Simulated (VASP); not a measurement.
# Si: single point with PBE

Si:

```
Si
1.0
     3.85128    0.00000    0.00000
    -1.92564    3.33531    0.00000
     0.00000    0.00000    6.36502
Si
4
Direct
  0.36389 0.69567 0.06169
  0.65341 0.31636 0.56194
  0.32236 0.67575 0.44337
  0.66033 0.31222 0.93300
```

```yaml
Program: VASP 6.6.1
Task: single point
Functional: PBE
Potentials_or_basis: VASP PAW PBE potentials, release 64 (Si)
Cutoff: 500 eV
k_mesh: 12 × 12 × 6
Occupations: methfessel-paxton, width 0.05 eV
Spin: no spin polarisation
Dipole_correction: no
Further_INCAR_settings: ALGO = Normal; EDIFF = 1e-06; NBANDS = 16
```

```json
{
  "Pressure": "0.8 GPa",
  "Largest force": "2.400 eV/Å",
  "Band gap on the k mesh": "zero (bands 8 and 9 overlap by 0.24 eV)"
}
```

Forces in eV/Å, atoms in the order of the input:
```
Si  -0.423 -2.305  0.517
Si  -0.419  1.141  0.204
Si   0.515 -1.103 -0.753
Si   0.327  2.268  0.032
```

Stress tensor (GPa, compression positive):
```
-2.91  0.08 -0.60
 0.08  5.54 -1.26
-0.60 -1.26 -0.17
```

Levels at points of the mesh, in eV from the Fermi level:
```csv
k point,band 4,band 5,band 6,band 7,band 8,band 9,band 10,band 11,band 12,band 13
"(0.00, 0.00, 0.00)",-2.21,-1.47,-0.79,-0.52,0.18,0.65,1.30,1.93,2.13,2.99
"(0.50, 0.00, 0.00)",-5.97,-4.93,-3.42,-2.99,-1.83,-0.05,1.81,2.55,2.94,3.86
"(0.00, 0.50, 0.00)",-6.85,-4.67,-3.52,-3.17,-1.54,0.34,2.25,2.90,3.17,4.31
"(0.50, 0.50, 0.00)",-5.99,-4.94,-3.42,-3.01,-1.79,-0.06,1.79,2.58,2.91,3.89
"(0.00, 0.00, 0.50)",-4.37,-1.70,-1.60,-1.02,-0.54,1.30,1.49,2.12,2.28,2.93
"(0.50, 0.00, 0.50)",-7.01,-2.98,-2.84,-2.69,-2.55,0.53,0.63,1.22,1.50,5.29
"(0.00, 0.50, 0.50)",-7.81,-2.76,-2.68,-2.50,-2.32,0.45,0.65,1.26,1.61,5.32
"(0.50, 0.50, 0.50)",-7.23,-3.01,-2.89,-2.74,-2.37,0.51,0.63,1.26,1.46,5.30
```

Wall time 2.7 min on 1 thread of AMD EPYC 9R45 96-Core Processor (Zen 5) (shared host), peak memory 0.43 GiB.

Caveat: semilocal functionals underestimate gaps, so a narrow gap can read as zero; forces of over 1 eV/Å act on the atoms, so gaps and moduli don't describe the material at rest.
